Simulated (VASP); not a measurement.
**V3Ru: single point with PBEsol**

Crystal: V3Ru.

```
V Ru
1.0
     0.00000    2.97668    2.97668
     2.97668    0.00000    2.97668
     2.97668    2.97668    0.00000
V Ru
3 1
Cartesian
  1.4883 1.4883 1.4883
  4.4650 4.4650 4.4650
  2.9767 2.9767 2.9767
  0.0000 0.0000 0.0000
```

| Property | Result |
| --- | --- |
| Program | VASP 6.6.1 |
| Task | single point |
| Functional | PBEsol |
| Potentials or basis | VASP PAW PBE potentials, release 64 (V_sv, Ru_pv) |
| Cutoff | 500 eV |
| k mesh | 5 × 5 × 5 |
| Occupations | fermi-dirac, width 0.1 eV |
| Spin | collinear spin, ferromagnetic start |
| Starting moments | [1.5, 1.5, 1.5, 0.0] μB |
| Dipole correction | no |
| Further INCAR settings | ALGO = Normal; EDIFF = 1e-06; NBANDS = 38 |

```json
{
  "Pressure": "-5.3 GPa",
  "Net moment": "0.00 μB per cell",
  "Valence electrons inside the program's atomic spheres": "V 11.66, 11.70 (each value once); Ru 12.73"
}
```

Levels at points of the mesh, in eV from the Fermi level:
Spin up:
| k point | band 22 | band 23 | band 24 | band 25 | band 26 | band 27 | band 28 | band 29 | band 30 | band 31 |
| --- | --- | --- | --- | --- | --- | --- | --- | --- | --- | --- |
| (0.00, 0.00, 0.00) | -1.58 | -1.58 | -1.58 | -0.31 | -0.31 | -0.31 | 1.12 | 1.12 | 2.36 | 2.36 |
Spin down:
| k point | band 23 | band 24 | band 25 | band 26 | band 27 | band 28 | band 29 | band 30 |
| --- | --- | --- | --- | --- | --- | --- | --- | --- |
| (0.00, 0.00, 0.00) | -1.58 | -1.58 | -0.31 | -0.31 | -0.31 | 1.12 | 1.12 | 2.36 |

It took 46 s on 1 thread of Intel(R) Xeon(R) Processor (Emerald Rapids) (shared host), peak memory 0.21 GiB.

Caveat: the k points lie up to 0.37 Å⁻¹ apart; the moments typed at the start vanished in this run; the PAW data sets were made with another functional, which shifts forces and pressure a little.
